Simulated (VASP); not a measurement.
# ScGa3 (Pm-3m) in VASP: a series of runs

Runs on ScGa3. Level: r2SCAN. Tasks: single point.

Everything below comes from runs of VASP 6.6.1. Logs are shortened: lines on timing, memory, paths and dates and some standing lists are left out, and cuts for length are marked.

### Step 1. The cell of the first run

It takes space group Pm-3m (No. 221, cubic). The conventional cell has a = 4.095 Å, b = 4.095 Å, c = 4.095 Å, α = 90.00°, β = 90.00°, γ = 90.00°. Within 3.8 Å of Sc (site symmetry m-3m) lie 12 Ga at 2.90 Å. Ga (site symmetry 4/mmm) has 4 Sc at 2.90 Å and 8 Ga at 2.90 Å within 3.8 Å.

### Step 2. Single point, r2SCAN

The input, POSCAR:

```
ScGa3
1.0
    4.0950000000      0.0000000000      0.0000000000
    0.0000000000      4.0950000000      0.0000000000
    0.0000000000      0.0000000000      4.0950000000
Sc Ga
1 3
Direct
    0.0000000000      0.0000000000      0.0000000000
    0.0000000000      0.5000000000      0.5000000000
    0.5000000000      0.0000000000      0.5000000000
    0.5000000000      0.5000000000      0.0000000000
```

The input, INCAR.step1:

```
PREC = Accurate
ENCUT = 520
ISMEAR = 1
SIGMA = 0.1
LREAL = False
LASPH = True
NELM = 60
NBANDS = 33
GGA = PE
ALGO = Normal
EDIFF = 1E-4
LWAVE = True
LCHARG = False
```

The input, INCAR.step2:

```
PREC = Accurate
ENCUT = 520
EDIFF = 1E-6
ISMEAR = 1
SIGMA = 0.1
LREAL = False
LASPH = True
NELM = 60
ALGO = Normal
ISIF = 2
LWAVE = False
LCHARG = True
METAGGA = R2SCAN
LMIXTAU = True
LELF = True
LVHAR = True
NBANDS = 33
ISTART = 1
```

The input, KPOINTS:

```
Automatic mesh
0
Gamma
  2 2 2
```

Potentials or basis: VASP PAW PBE potentials, release 64 (Sc_sv, Ga_d).

Run with:

```console
$ cat potpaw_PBE.64/Sc_sv/POTCAR potpaw_PBE.64/Ga_d/POTCAR > POTCAR
$ cp INCAR.step1 INCAR
$ mpirun -np 1 vasp_std > vasp.out
$ cp INCAR.step2 INCAR
$ mpirun -np 1 vasp_std > vasp.out
```

OUTCAR:

```text
PREC = Accurate
   ENCUT = 520
   EDIFF = 1E-6
   ISMEAR = 1
   LREAL = False
   LASPH = True
   NELM = 60
   ISIF = 2
   METAGGA = R2SCAN
   ISTART = 1

 ion  position               nearest neighbor table
   1  0.000  0.000  0.000-   2 2.90   3 2.90   4 2.90   2 2.90   3 2.90   2 2.90   4 2.90   2 2.90
                             3 2.90   4 2.90   3 2.90   4 2.90
   2  0.000  0.500  0.500-   1 2.90   3 2.90   4 2.90   1 2.90   4 2.90   1 2.90   3 2.90   1 2.90
                             3 2.90   4 2.90   4 2.90   3 2.90
   3  0.500  0.000  0.500-   1 2.90   2 2.90   4 2.90   1 2.90   4 2.90   2 2.90   4 2.90   4 2.90
                             1 2.90   2 2.90   1 2.90   2 2.90
   4  0.500  0.500  0.000-   1 2.90   2 2.90   3 2.90   2 2.90   3 2.90   1 2.90   3 2.90   3 2.90
                             1 2.90   2 2.90   2 2.90   1 2.90

  LATTYP: Found a simple cubic cell.
 ALAT       =     4.0950000000

  Lattice vectors:

 A1 = (   4.0950000000,   0.0000000000,   0.0000000000)
 A2 = (   0.0000000000,   4.0950000000,   0.0000000000)
 A3 = (   0.0000000000,   0.0000000000,   4.0950000000)

Analysis of symmetry for initial positions (statically):
=====================================================================
 Subroutine PRICEL returns:
 Original cell was already a primitive cell.

 Routine SETGRP: Setting up the symmetry group for a
 simple cubic supercell.

 Subroutine GETGRP returns: Found 48 space group operations
 (whereof 48 operations were pure point group operations)
 out of a pool of 48 trial point group operations.

The static configuration has the point symmetry O_h .

Analysis of symmetry for dynamics (positions and initial velocities):
=====================================================================
 Subroutine PRICEL returns:
 Original cell was already a primitive cell.

 Routine SETGRP: Setting up the symmetry group for a
 simple cubic supercell.

 Subroutine GETGRP returns: Found 48 space group operations
 (whereof 48 operations were pure point group operations)
 out of a pool of 48 trial point group operations.

The dynamic configuration has the point symmetry O_h .

 Subroutine INISYM returns: Found 48 space group operations
 (whereof 48 operations are pure point group operations),
 and found     1 'primitive' translations

----------------------------------------------------------------------------------------

                                     Primitive cell

  volume of cell :      68.6692

  direct lattice vectors                    reciprocal lattice vectors
     4.095000000  0.000000000  0.000000000     0.244200244  0.000000000  0.000000000
     0.000000000  4.095000000  0.000000000     0.000000000  0.244200244  0.000000000
     0.000000000  0.000000000  4.095000000     0.000000000  0.000000000  0.244200244

  length of vectors
     4.095000000  4.095000000  4.095000000     0.244200244  0.244200244  0.244200244

  position of ions in fractional coordinates (direct lattice)
     0.000000000  0.000000000  0.000000000
     0.000000000  0.500000000  0.500000000
     0.500000000  0.000000000  0.500000000
     0.500000000  0.500000000  0.000000000

  ion indices of the primitive-cell ions
   primitive index   ion index
                 1           1
                 2           2
                 3           3
                 4           4

----------------------------------------------------------------------------------------

 KPOINTS: Automatic mesh

Automatic generation of k-mesh.
 Grid dimensions read from file:
 generate k-points for:    2    2    2

 Generating k-lattice:

  Cartesian coordinates                     Fractional coordinates (reciprocal lattice)
     0.122100122  0.000000000  0.000000000     0.500000000  0.000000000  0.000000000
     0.000000000  0.122100122  0.000000000     0.000000000  0.500000000  0.000000000
     0.000000000  0.000000000  0.122100122     0.000000000  0.000000000  0.500000000

  Length of vectors
     0.122100122  0.122100122  0.122100122

  Shift w.r.t. Gamma in fractional coordinates (k-lattice)
     0.000000000  0.000000000  0.000000000

 Subroutine IBZKPT returns following result:
 ===========================================

 Found      4 irreducible k-points:

 Following reciprocal coordinates:
            Coordinates               Weight
  0.000000  0.000000  0.000000      1.000000
  0.500000  0.000000  0.000000      3.000000
  0.500000  0.500000  0.000000      3.000000
  0.500000  0.500000  0.500000      1.000000
   k-points           NKPTS =      4   k-points in BZ     NKDIM =      4   number of bands    NBANDS=     33
   number of dos      NEDOS =    301   number of ions     NIONS =      4
   total plane-waves  NPLWV =  27000
   dimension x,y,z NGX =    30 NGY =   30 NGZ =   30
   dimension x,y,z NGXF=    60 NGYF=   60 NGZF=   60
   ions per type =               1   3
   NGX,Y,Z   is equivalent  to a cutoff of  12.18, 12.18, 12.18 a.u.
   NGXF,Y,Z  is equivalent  to a cutoff of  24.36, 24.36, 24.36 a.u.
 SYSTEM =  unknown system
   PREC   = accura    normal or accurate (medium, high low for compatibility)
   ISTART =      1    job   : 0-new  1-cont  2-samecut
   ICHARG =      0    charge: 1-file 2-atom 10-const
   ISPIN  =      1    spin polarized calculation?
   LNONCOLLINEAR =      F non collinear calculations
   LSORBIT =      F    spin-orbit coupling
   LASPH  =      T    aspherical Exc in radial PAW
   ENCUT  =  520.0 eV  38.22 Ry    6.18 a.u.   7.61  7.61  7.61*2*pi/ulx,y,z
   NELM   =     60;   NELMIN=  2; NELMDL=  0     # of ELM steps
   EDIFF  = 0.1E-05   stopping-criterion for ELM
   LREAL  =      F    real-space projection
   EDIFFG = 0.1E-04   stopping-criterion for IOM
   NSW    =      0    number of steps for IOM
   IBRION =     -1    ionic relax: 0-MD 1-quasi-New 2-CG
   NFREE  =      0    steps in history (QN), initial steepest desc. (CG)
   ISIF   =      2    stress and relaxation
   ISYM   =      2    0-nonsym 1-usesym 2-fastsym
   POTIM  = 0.5000    time-step for ionic-motion
   TEBEG  =    0.0;   TEEND  =   0.0 temperature during run
   PSTRESS=    0.0 pullay stress
   NELECT =      50.0000    total number of electrons
   NUPDOWN=      -1.0000    fix difference up-down
   EMIN   =  10.00;   EMAX   =-10.00  energy-range for DOS
   EFERMI =   0.00;   METHOD = LEGACY
   ISMEAR =     1;   SIGMA  =   0.10  broadening in eV -4-tet -1-fermi 0-gaus
   EFERMI_NEDOS =   21; number of points for ismear=-14 and -15
   IALGO  =     38    algorithm
   IMIX   =      4    mixing-type and parameters
     AMIX     =   0.40;   BMIX     =  1.00
     AMIX_MAG =   1.60;   BMIX_MAG =  1.00
  volume/ion in A,a.u.               =      17.17       115.85
  Fermi-wavevector in a.u.,A,eV,Ry     =   1.472802  2.783192 29.513005  2.169145
  Thomas-Fermi vector in A             =   2.587772
   LORBIT       =      0    0 simple, 1 ext, 2 COOP (PROOUT), +10 PAW based schemes
   METAGGA = R2SCAN    functional components
   LHFCALC =     F    Hartree Fock is set to
   AEXX    =    0.0000 exact exchange contribution
   IVDW    =     0    specifies the selected vdW correction
   LEPSILON=     F    determine dielectric tensor
   LRPA    =     F    only Hartree local field effects (RPA)
 non-spin polarized calculation
 Methfessel and Paxton  Order N= 1 SIGMA  =   0.10
  energy-cutoff  :      520.00
  volume of cell :       68.67
 maximum number of plane-waves:      1856
   NGX = 15   NGY = 15   NGZ = 15

 number of electron      50.0000070 magnetization

 Free energy of the ion-electron system (eV)
  ---------------------------------------------------
  ext. energy  EPLUGINS =         0.00000000
  ---------------------------------------------------
  free energy    TOTEN  =       -47.15898273 eV

  energy without entropy =      -47.14816463  energy(sigma->0) =      -47.15537669

 E-fermi :   6.1052     XC(G=0): -12.5492

 val. band max:        6.0615146051   @ k =   0.5000   0.5000   0.0000
 cond. band min:       7.8605637619   @ k =   0.5000   0.0000   0.0000
 fundamental gap:      1.7990491568
 Fermi energy:         6.1051772802

 k-point     1 :       0.0000    0.0000    0.0000
  band No.  band energies     occupation
      1     -44.6834      2.00000
      2     -22.4202      2.00000
      3     -22.4202      2.00000
      4     -22.4202      2.00000
      5      -9.2615      2.00000
      6      -9.2361      2.00000
      7      -9.2361      2.00000
      8      -9.2361      2.00000
      9      -9.0814      2.00000
     10      -9.0814      2.00000
     11      -8.9289      2.00000
     12      -8.9289      2.00000
     13      -8.9289      2.00000
     14      -8.8963      2.00000
     15      -8.8963      2.00000
     16      -8.7585      2.00000
     17      -8.7585      2.00000
     18      -8.7585      2.00000
     19      -8.7457      2.00000
     20      -5.1381      2.00000
     21       3.2013      2.00000
     22       3.2013      2.00000
     23       4.2066      2.00000
     24       4.2066      2.00000
     25       4.2066      2.00000
     26       8.5312      0.00000
     27       8.5312      0.00000
     28       8.5312      0.00000
     29       9.8982      0.00000
     30      10.4439      0.00000
     31      10.4439      0.00000
     32      11.5710      0.00000
     33      11.5710      0.00000

 k-point     2 :       0.5000    0.0000    0.0000
  band No.  band energies     occupation
      1     -44.6821      2.00000
      2     -22.4554      2.00000
      3     -22.4188      2.00000
      4     -22.4188      2.00000
      5      -9.2072      2.00000
      6      -9.1415      2.00000
      7      -9.0389      2.00000
      8      -9.0389      2.00000
      9      -9.0327      2.00000
     10      -9.0044      2.00000
     11      -9.0019      2.00000
     12      -9.0019      2.00000
     13      -8.9589      2.00000
     14      -8.9557      2.00000
     15      -8.9036      2.00000
     16      -8.9036      2.00000
     17      -8.9033      2.00000
     18      -8.8305      2.00000
     19      -8.7584      2.00000
     20      -3.1715      2.00000
     21      -2.1175      2.00000
     22       4.6502      2.00000
     23       4.6502      2.00000
     24       5.2140      2.00000
     25       5.3178      2.00000
     26       7.8606     -0.00000
     27       7.8606     -0.00000
     28       8.6618      0.00000
     29       8.7697      0.00000
     30       9.1427      0.00000
     31      10.7266      0.00000
     32      10.7266      0.00000
     33      11.0565      0.00000

 k-point     3 :       0.5000    0.5000    0.0000
  band No.  band energies     occupation
      1     -44.6808      2.00000
      2     -22.4496      2.00000
      3     -22.4496      2.00000
      4     -22.4172      2.00000
      5      -9.1078      2.00000
      6      -9.1078      2.00000
      7      -9.0836      2.00000
      8      -9.0188      2.00000
      9      -9.0090      2.00000
     10      -9.0008      2.00000
     11      -9.0008      2.00000
     12      -8.9730      2.00000
     13      -8.9730      2.00000
     14      -8.9656      2.00000
     15      -8.9134      2.00000
     16      -8.9127      2.00000
     17      -8.8753      2.00000
     18      -8.8679      2.00000
     19      -8.8679      2.00000
     20      -1.5299      2.00000
     21      -0.4639      2.00000
     22      -0.4639      2.00000
     23       1.8191      2.00000
     24       6.0615      1.66667
     25       6.0615      1.66667
     26       8.0286     -0.00000
     27       8.3748      0.00000
     28       9.1905      0.00000
     29       9.2172      0.00000
     30       9.8599      0.00000
     31       9.8599      0.00000
     32      11.0402      0.00000
     33      13.1870      0.00000

 k-point     4 :       0.5000    0.5000    0.5000
  band No.  band energies     occupation
      1     -44.6796      2.00000
      2     -22.4439      2.00000
      3     -22.4439      2.00000
      4     -22.4439      2.00000
      5      -9.1626      2.00000
      6      -9.1626      2.00000
      7      -9.1626      2.00000
      8      -9.1202      2.00000
      9      -9.0588      2.00000
     10      -9.0588      2.00000
     11      -9.0588      2.00000
     12      -8.9579      2.00000
     13      -8.9579      2.00000
     14      -8.9579      2.00000
     15      -8.8814      2.00000
     16      -8.8814      2.00000
     17      -8.7669      2.00000
     18      -8.7669      2.00000
     19      -8.7669      2.00000
     20       0.4864      2.00000
     21       0.4864      2.00000
     22       0.4864      2.00000
     23       1.6360      2.00000
     24       3.0787      2.00000
     25       3.0787      2.00000
     26       3.0787      2.00000
     27       9.1753      0.00000
     28       9.4910      0.00000
     29       9.4910      0.00000
     30      10.5834      0.00000
     31      10.5834      0.00000
     32      10.5834      0.00000
     33      17.4336      0.00000

------------------------ aborting loop because EDIFF is reached ----------------------------------------

  FORCE on cell =-STRESS in cart. coord.  units (eV):
  Direction    XX          YY          ZZ          XY          YZ          ZX
  --------------------------------------------------------------------------------------
  -------------------------------------------------------------------------------------
  Total        1.0490147      1.0490147      1.0490147     -0.0000000      0.0000000     -0.0000000
  in kB       24.4754353     24.4754353     24.4754353     -0.0000000      0.0000000     -0.0000000
  external PRESSURE =      24.4754353 kB  Pullay stress =       0.0000000 kB

 VOLUME and BASIS-vectors are now :
 -----------------------------------------------------------------------------
  energy-cutoff  :      520.00
  volume of cell :       68.67
      direct lattice vectors                 reciprocal lattice vectors
     4.095000000  0.000000000  0.000000000     0.244200244  0.000000000  0.000000000
     0.000000000  4.095000000  0.000000000     0.000000000  0.244200244  0.000000000
     0.000000000  0.000000000  4.095000000     0.000000000  0.000000000  0.244200244

 POSITION                                       TOTAL-FORCE (eV/Angst)
 -----------------------------------------------------------------------------------
      0.00000      0.00000      0.00000         0.000000      0.000000      0.000000
      0.00000      2.04750      2.04750         0.000000      0.000000      0.000000
      2.04750      0.00000      2.04750         0.000000      0.000000      0.000000
      2.04750      2.04750      0.00000         0.000000      0.000000      0.000000
 -----------------------------------------------------------------------------------
    total drift:                                0.000000      0.000000     -0.000000

  FREE ENERGIE OF THE ION-ELECTRON SYSTEM (eV)
  ---------------------------------------------------
  free  energy   TOTEN  =       -47.1589827272 eV

  energy  without entropy=      -47.1481646262  energy(sigma->0) =      -47.15537669
```

It used 110 s of CPU time on 1 thread of AMD EPYC 7R13 Processor (Zen 3) (shared host).

Results:

- Free energy: -47.1590 eV
- Pressure: 2.4 GPa
- Band gap on the k mesh: zero (band 25 reaches 6.06 eV, above the bottom of band 26 at 3.08 eV)

Caveat: the k points lie up to 0.77 Å⁻¹ apart; the PAW data sets were made with another functional, which shifts forces and pressure a little.

### Step 3. Single point, r2SCAN

POSCAR is that of step 2.

The input, INCAR.step1:

```
SYSTEM = ScGa3
  ALGO = Normal
  EDIFF = 1E-4
  ENCUT = 520
  GGA = PE
  ISMEAR = 1
  LASPH = .True.
  LCHARG = .False.
  LREAL = .False.
  LWAVE = .True.
  NBANDS = 33
  NELM = 60
  PREC = Accurate
  SIGMA = 0.1
```

The input, INCAR.step2:

```
SYSTEM = ScGa3
  ALGO = Normal
  EDIFF = 1E-6
  ENCUT = 520
  ISIF = 2
  ISMEAR = 1
  ISTART = 1
  LASPH = .True.
  LCHARG = .False.
  LMIXTAU = .True.
  LREAL = .False.
  LWAVE = .False.
  METAGGA = R2SCAN
  NBANDS = 33
  NELM = 60
  PREC = Accurate
  SIGMA = 0.1
```

The input, KPOINTS:

```
k-points
0
Gamma
  3 3 3
  0 0 0
```

Potentials or basis: VASP PAW PBE potentials, release 64 (Sc_sv, Ga_d).

Run with:

```console
$ cat potpaw_PBE.64/Sc_sv/POTCAR potpaw_PBE.64/Ga_d/POTCAR > POTCAR
$ cp INCAR.step1 INCAR
$ mpirun -np 1 vasp_std > vasp.out
$ cp INCAR.step2 INCAR
$ mpirun -np 1 vasp_std > vasp.out
```

It used 110 s of CPU time on 1 thread of AMD EPYC 7R13 Processor (Zen 3), on a shared host.

Results (log left out):

```
Free energy            : -47.5684 eV
Pressure               : -1.7 GPa
Band gap on the k mesh : zero (band 25 reaches 6.84 eV, above the bottom of band 26 at 5.53 eV)
```

Levels at points of the mesh, in eV from the Fermi level:
```tsv
k point	band 23	band 24	band 25	band 26	band 27	band 28
(0.00, 0.00, 0.00)	-2.20	-2.20	-2.20	1.91	1.91	1.91
```

Caveat: the k points lie up to 0.51 Å⁻¹ apart; the PAW data sets were made with another functional, which shifts forces and pressure a little.
